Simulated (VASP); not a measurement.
# MnV (R-3m) in VASP: a series of runs

The runs below take MnV through single point, with PBEsol.

All numbers are computed with VASP 6.6.1; they aren't measurements. Logs are shortened: lines on timing, memory, paths and dates and some standing lists are left out, and cuts for length are marked.

## (1) The cell of the first run

It takes space group R-3m (No. 166, trigonal). Conventional cell: a = 3.436 Å, b = 3.436 Å, c = 7.155 Å, α = 90.00°, β = 90.00°, γ = 120.00°. Mn (site symmetry -3m) has 6 V at 2.31 Å and 6 Mn at 3.10 Å within 3.2 Å. Within 3.2 Å of V (site symmetry -3m) lie 6 Mn at 2.31 Å and 6 V at 3.10 Å.

## (2) Single point, PBEsol

The input, INCAR:

```
ALGO = Fast
EDIFF = 1E-6
ENCUT = 520
GGA = PS
ISIF = 2
ISMEAR = 0
LASPH = T
LCHARG = F
LREAL = F
LWAVE = F
NBANDS = 20
NELM = 100
PREC = Accurate
SIGMA = 0.15
```

The input, KPOINTS:

```
k-points
0
Gamma
  18 18 18
```

The input, POSCAR:

```
MnV
1.0
    2.9968303625      0.5669679064      0.5669679064
    0.5669679064      2.9968303625      0.5669679064
    0.5669679064      0.5669679064      2.9968303625
Mn V
1 1
Direct
    0.0000000000      0.0000000000      0.0000000000
    0.5000000000      0.5000000000      0.5000000000
```

Potentials or basis: VASP PAW PBE potentials, release 64 (Mn_pv, V_sv).

Launch:

```bash
$ cat potpaw_PBE.64/Mn_pv/POTCAR potpaw_PBE.64/V_sv/POTCAR > POTCAR
$ mpirun -np 1 vasp_std > vasp.out
```

OUTCAR:

```text
EDIFF = 1E-6
   ENCUT = 520
   GGA = PS
   ISIF = 2
   ISMEAR = 0
   LASPH = T
   LREAL = F
   NELM = 100
   PREC = Accurate

 ion  position               nearest neighbor table
   1  0.000  0.000  0.000-   2 2.31   2 2.31   2 2.31   2 2.31   2 2.31   2 2.31
   2  0.500  0.500  0.500-   1 2.31   1 2.31   1 2.31   1 2.31   1 2.31   1 2.31

  LATTYP: Found a trigonal (rhomboedric) cell.
 ALAT       =     3.1022407120
 COS(alpha) =     0.3865030675

  Lattice vectors:

 A1 = (   2.9968303625,   0.5669679064,   0.5669679064)
 A2 = (   0.5669679064,   2.9968303625,   0.5669679064)
 A3 = (   0.5669679064,   0.5669679064,   2.9968303625)

Analysis of symmetry for initial positions (statically):
=====================================================================
 Subroutine PRICEL returns:
 Original cell was already a primitive cell.

 Routine SETGRP: Setting up the symmetry group for a
 trigonal (rhombohedral) supercell.

 Subroutine GETGRP returns: Found 12 space group operations
 (whereof 12 operations were pure point group operations)
 out of a pool of 12 trial point group operations.

The static configuration has the point symmetry D_3d.

Analysis of symmetry for dynamics (positions and initial velocities):
=====================================================================
 Subroutine PRICEL returns:
 Original cell was already a primitive cell.

 Routine SETGRP: Setting up the symmetry group for a
 trigonal (rhombohedral) supercell.

 Subroutine GETGRP returns: Found 12 space group operations
 (whereof 12 operations were pure point group operations)
 out of a pool of 12 trial point group operations.

The dynamic configuration has the point symmetry D_3d.

 Subroutine INISYM returns: Found 12 space group operations
 (whereof 12 operations are pure point group operations),
 and found     1 'primitive' translations

----------------------------------------------------------------------------------------

                                     Primitive cell

  volume of cell :      24.3890

  direct lattice vectors                    reciprocal lattice vectors
     2.996830362  0.566967906  0.566967906     0.355059232 -0.056486696 -0.056486696
     0.566967906  2.996830362  0.566967906    -0.056486696  0.355059232 -0.056486696
     0.566967906  0.566967906  2.996830362    -0.056486696 -0.056486696  0.355059232

  length of vectors
     3.102240712  3.102240712  3.102240712     0.363934818  0.363934818  0.363934818

  position of ions in fractional coordinates (direct lattice)
     0.000000000  0.000000000  0.000000000
     0.500000000  0.500000000  0.500000000

  ion indices of the primitive-cell ions
   primitive index   ion index
                 1           1
                 2           2

----------------------------------------------------------------------------------------

 KPOINTS: k-points

Automatic generation of k-mesh.
 Grid dimensions read from file:
 generate k-points for:   18   18   18

 Generating k-lattice:

  Cartesian coordinates                     Fractional coordinates (reciprocal lattice)
     0.019725513 -0.003138150 -0.003138150     0.055555556 -0.000000000  0.000000000
    -0.003138150  0.019725513 -0.003138150    -0.000000000  0.055555556  0.000000000
    -0.003138150 -0.003138150  0.019725513    -0.000000000 -0.000000000  0.055555556

  Length of vectors
     0.020218601  0.020218601  0.020218601

  Shift w.r.t. Gamma in fractional coordinates (k-lattice)
     0.000000000  0.000000000  0.000000000

 Subroutine IBZKPT returns following result:
 ===========================================

 Found    580 irreducible k-points:

 Following reciprocal coordinates:
            Coordinates               Weight
  0.000000  0.000000  0.000000      1.000000
  0.055556  0.000000  0.000000      6.000000
  0.111111  0.000000  0.000000      6.000000
  0.166667 -0.000000 -0.000000      6.000000
  0.222222 -0.000000 -0.000000      6.000000
  0.277778 -0.000000 -0.000000      6.000000
[... 16 lines left out ...]
 -0.277778  0.055556  0.000000     12.000000
 -0.222222  0.055556 -0.000000     12.000000
 [... further k-points ...]
   k-points           NKPTS =    580   k-points in BZ     NKDIM =    580   number of bands    NBANDS=     20
   number of dos      NEDOS =    301   number of ions     NIONS =      2
   total plane-waves  NPLWV =  13824
   dimension x,y,z NGX =    24 NGY =   24 NGZ =   24
   dimension x,y,z NGXF=    48 NGYF=   48 NGZF=   48
   ions per type =               1   1
   NGX,Y,Z   is equivalent  to a cutoff of  12.86, 12.86, 12.86 a.u.
   NGXF,Y,Z  is equivalent  to a cutoff of  25.72, 25.72, 25.72 a.u.
 SYSTEM =  unknown system
   PREC   = accura    normal or accurate (medium, high low for compatibility)
   ISTART =      0    job   : 0-new  1-cont  2-samecut
   ICHARG =      2    charge: 1-file 2-atom 10-const
   ISPIN  =      1    spin polarized calculation?
   LNONCOLLINEAR =      F non collinear calculations
   LSORBIT =      F    spin-orbit coupling
   LASPH  =      T    aspherical Exc in radial PAW
   ENCUT  =  520.0 eV  38.22 Ry    6.18 a.u.   5.77  5.77  5.77*2*pi/ulx,y,z
   NELM   =    100;   NELMIN=  2; NELMDL= -5     # of ELM steps
   EDIFF  = 0.1E-05   stopping-criterion for ELM
   LREAL  =      F    real-space projection
   EDIFFG = 0.1E-04   stopping-criterion for IOM
   NSW    =      0    number of steps for IOM
   IBRION =     -1    ionic relax: 0-MD 1-quasi-New 2-CG
   NFREE  =      0    steps in history (QN), initial steepest desc. (CG)
   ISIF   =      2    stress and relaxation
   ISYM   =      2    0-nonsym 1-usesym 2-fastsym
   POTIM  = 0.5000    time-step for ionic-motion
   TEBEG  =    0.0;   TEEND  =   0.0 temperature during run
   PSTRESS=    0.0 pullay stress
   NELECT =      26.0000    total number of electrons
   NUPDOWN=      -1.0000    fix difference up-down
   EMIN   =  10.00;   EMAX   =-10.00  energy-range for DOS
   EFERMI =   0.00;   METHOD = LEGACY
   ISMEAR =     0;   SIGMA  =   0.15  broadening in eV -4-tet -1-fermi 0-gaus
   EFERMI_NEDOS =   21; number of points for ismear=-14 and -15
   IALGO  =     68    algorithm
   IMIX   =      4    mixing-type and parameters
     AMIX     =   0.40;   BMIX     =  1.00
     AMIX_MAG =   1.60;   BMIX_MAG =  1.00
  volume/ion in A,a.u.               =      12.19        82.29
  Fermi-wavevector in a.u.,A,eV,Ry     =   1.672379  3.160337 38.053459  2.796850
  Thomas-Fermi vector in A             =   2.757536
   LORBIT       =      0    0 simple, 1 ext, 2 COOP (PROOUT), +10 PAW based schemes
   GGA     = PS    functional components
   LHFCALC =     F    Hartree Fock is set to
   AEXX    =    0.0000 exact exchange contribution
   IVDW    =     0    specifies the selected vdW correction
   LEPSILON=     F    determine dielectric tensor
   LRPA    =     F    only Hartree local field effects (RPA)
 non-spin polarized calculation
 RMM-DIIS sequential band-by-band and
 Gauss-broadening in eV      SIGMA  =   0.15
  energy-cutoff  :      520.00
  volume of cell :       24.39
 maximum number of plane-waves:       668
   NGX = 11   NGY = 11   NGZ = 11

 number of electron      25.9999995 magnetization

 Free energy of the ion-electron system (eV)
  ---------------------------------------------------
  ext. energy  EPLUGINS =         0.00000000
  ---------------------------------------------------
  free energy    TOTEN  =       -18.23635323 eV

  energy without entropy =      -18.20452378  energy(sigma->0) =      -18.22043851

 E-fermi :  10.1856     XC(G=0): -13.4276

 val. band max:       10.1848770664   @ k =  -0.4444   0.4444   0.4444
 cond. band min:      10.1858075961   @ k =   0.5000   0.2222   0.1667
 fundamental gap:      0.0009305297
 Fermi energy:        10.1855661307

 k-point     1 :       0.0000    0.0000    0.0000
  band No.  band energies     occupation
      1     -53.7007      2.00000
      2     -37.4826      2.00000
      3     -37.4826      2.00000
      4     -37.4779      2.00000
      5     -27.6184      2.00000
      6     -27.6184      2.00000
[... 12 lines left out ...]
     19      20.8513      0.00000
     20      23.1600      0.00000

 k-point     2 :       0.0556    0.0000    0.0000
  band No.  band energies     occupation
      1     -53.7004      2.00000
      2     -37.4828      2.00000
      3     -37.4823      2.00000
      4     -37.4783      2.00000
      5     -27.6227      2.00000
      6     -27.6198      2.00000
[... 12 lines left out ...]
     19      20.8872      0.00000
     20      22.8006      0.00000

 k-point     3 :       0.1111    0.0000    0.0000
  band No.  band energies     occupation
      1     -53.6998      2.00000
      2     -37.4841      2.00000
      3     -37.4813      2.00000
      4     -37.4788      2.00000
      5     -27.6359      2.00000
      6     -27.6239      2.00000
[... 12 lines left out ...]
     19      20.7290      0.00000
     20      22.2154      0.00000

 k-point     4 :       0.1667   -0.0000   -0.0000
  band No.  band energies     occupation
      1     -53.6988      2.00000
      2     -37.4874      2.00000
      3     -37.4798      2.00000
      4     -37.4783      2.00000
      5     -27.6578      2.00000
      6     -27.6301      2.00000
[... 12 lines left out ...]
     19      19.7764      0.00000
     20      22.3151      0.00000

 k-point     5 :       0.2222   -0.0000   -0.0000
  band No.  band energies     occupation
      1     -53.6976      2.00000
      2     -37.4919      2.00000
      3     -37.4780      2.00000
      4     -37.4771      2.00000
      5     -27.6857      2.00000
      6     -27.6376      2.00000
[... 12 lines left out ...]
     19      18.4334      0.00000
     20      22.8380      0.00000
[... 353 lines left out ...]
      6     -27.6600      2.00000
[... 12 lines left out ...]
     19      14.4163      0.00000
     20      23.5419      0.00000

 k-point    22 :      -0.3333    0.0556    0.0000
  band No.  band energies     occupation
      1     -53.6948      2.00000
      2     -37.5033      2.00000
      3     -37.4756      2.00000
      4     -37.4733      2.00000
      5     -27.7475      2.00000
      6     -27.6540      2.00000
[... 12 lines left out ...]
     19      15.5055      0.00000
     20      23.1846      0.00000

 k-point    23 :      -0.2778    0.0556    0.0000
  band No.  band energies     occupation
      1     -53.6961      2.00000
      2     -37.4986      2.00000
      3     -37.4770      2.00000
      4     -37.4742      2.00000
      5     -27.7214      2.00000
      6     -27.6466      2.00000
[... 12 lines left out ...]
     19      16.7813      0.00000
     20      22.8051      0.00000

 k-point    24 :      -0.2222    0.0556   -0.0000
  band No.  band energies     occupation
      1     -53.6974      2.00000
      2     -37.4936      2.00000
      3     -37.4785      2.00000
      4     -37.4756      2.00000
      5     -27.6933      2.00000
      6     -27.6386      2.00000
[... 12 lines left out ...]
     19      18.1527      0.00000
     20      22.4084      0.00000

 [... further k-points ...]

------------------------ aborting loop because EDIFF is reached ----------------------------------------

  FORCE on cell =-STRESS in cart. coord.  units (eV):
  Direction    XX          YY          ZZ          XY          YZ          ZX
  --------------------------------------------------------------------------------------
  -------------------------------------------------------------------------------------
  Total        0.5281312      0.5281312      0.5281312     -1.8030384     -1.8030384     -1.8030384
  in kB       34.6943215     34.6943215     34.6943215   -118.4463210   -118.4463210   -118.4463210
  external PRESSURE =      34.6943215 kB  Pullay stress =       0.0000000 kB

 VOLUME and BASIS-vectors are now :
 -----------------------------------------------------------------------------
  energy-cutoff  :      520.00
  volume of cell :       24.39
      direct lattice vectors                 reciprocal lattice vectors
     2.996830362  0.566967906  0.566967906     0.355059232 -0.056486696 -0.056486696
     0.566967906  2.996830362  0.566967906    -0.056486696  0.355059232 -0.056486696
     0.566967906  0.566967906  2.996830362    -0.056486696 -0.056486696  0.355059232

 POSITION                                       TOTAL-FORCE (eV/Angst)
 -----------------------------------------------------------------------------------
      0.00000      0.00000      0.00000         0.000000     -0.000000     -0.000000
      2.06538      2.06538      2.06538        -0.000000      0.000000      0.000000
 -----------------------------------------------------------------------------------
    total drift:                               -0.000000      0.000000     -0.000000

  FREE ENERGIE OF THE ION-ELECTRON SYSTEM (eV)
  ---------------------------------------------------
  free  energy   TOTEN  =       -18.2363532271 eV

  energy  without entropy=      -18.2045237847  energy(sigma->0) =      -18.22043851
```

It took 4.8 min on 1 thread of Intel Xeon 8259CL, shared host; peak memory 0.38 GiB.

What came out:

* Free energy: -18.2364 eV
* Pressure: 3.5 GPa
* Band gap on the k mesh: zero (bands 13 and 14 overlap by 0.88 eV)

Levels at points of the mesh, in eV from the Fermi level:
| k point | band 9 | band 10 | band 11 | band 12 | band 13 | band 14 | band 15 | band 16 | band 17 | band 18 |
| --- | --- | --- | --- | --- | --- | --- | --- | --- | --- | --- |
| (0.00, 0.00, 0.00) | -3.56 | -3.56 | -3.16 | -3.16 | -2.04 | 2.40 | 2.61 | 2.61 | 4.14 | 4.14 |
| (0.50, 0.00, 0.00) | -3.69 | -1.50 | -0.96 | -0.78 | -0.35 | -0.10 | 0.06 | 0.82 | 1.20 | 1.60 |
| (0.50, 0.50, 0.00) | -3.39 | -2.55 | -1.95 | -0.58 | 0.22 | 0.35 | 1.67 | 1.78 | 2.67 | 4.10 |
| (0.50, 0.50, 0.50) | -3.21 | -1.33 | -1.33 | -0.92 | -0.92 | 0.12 | 0.12 | 1.52 | 1.52 | 3.13 |

Caveat: the cell stands under pressure; the PAW data sets were made with another functional, which shifts forces and pressure a little; the run has no spin polarisation. Spin polarisation is off, so any magnetic state and its effect on volume and gap are missing.

(Continued in part 2 of 2.)

The gap in the log of VASP goes by the Fermi energy; the results here count the filled bands.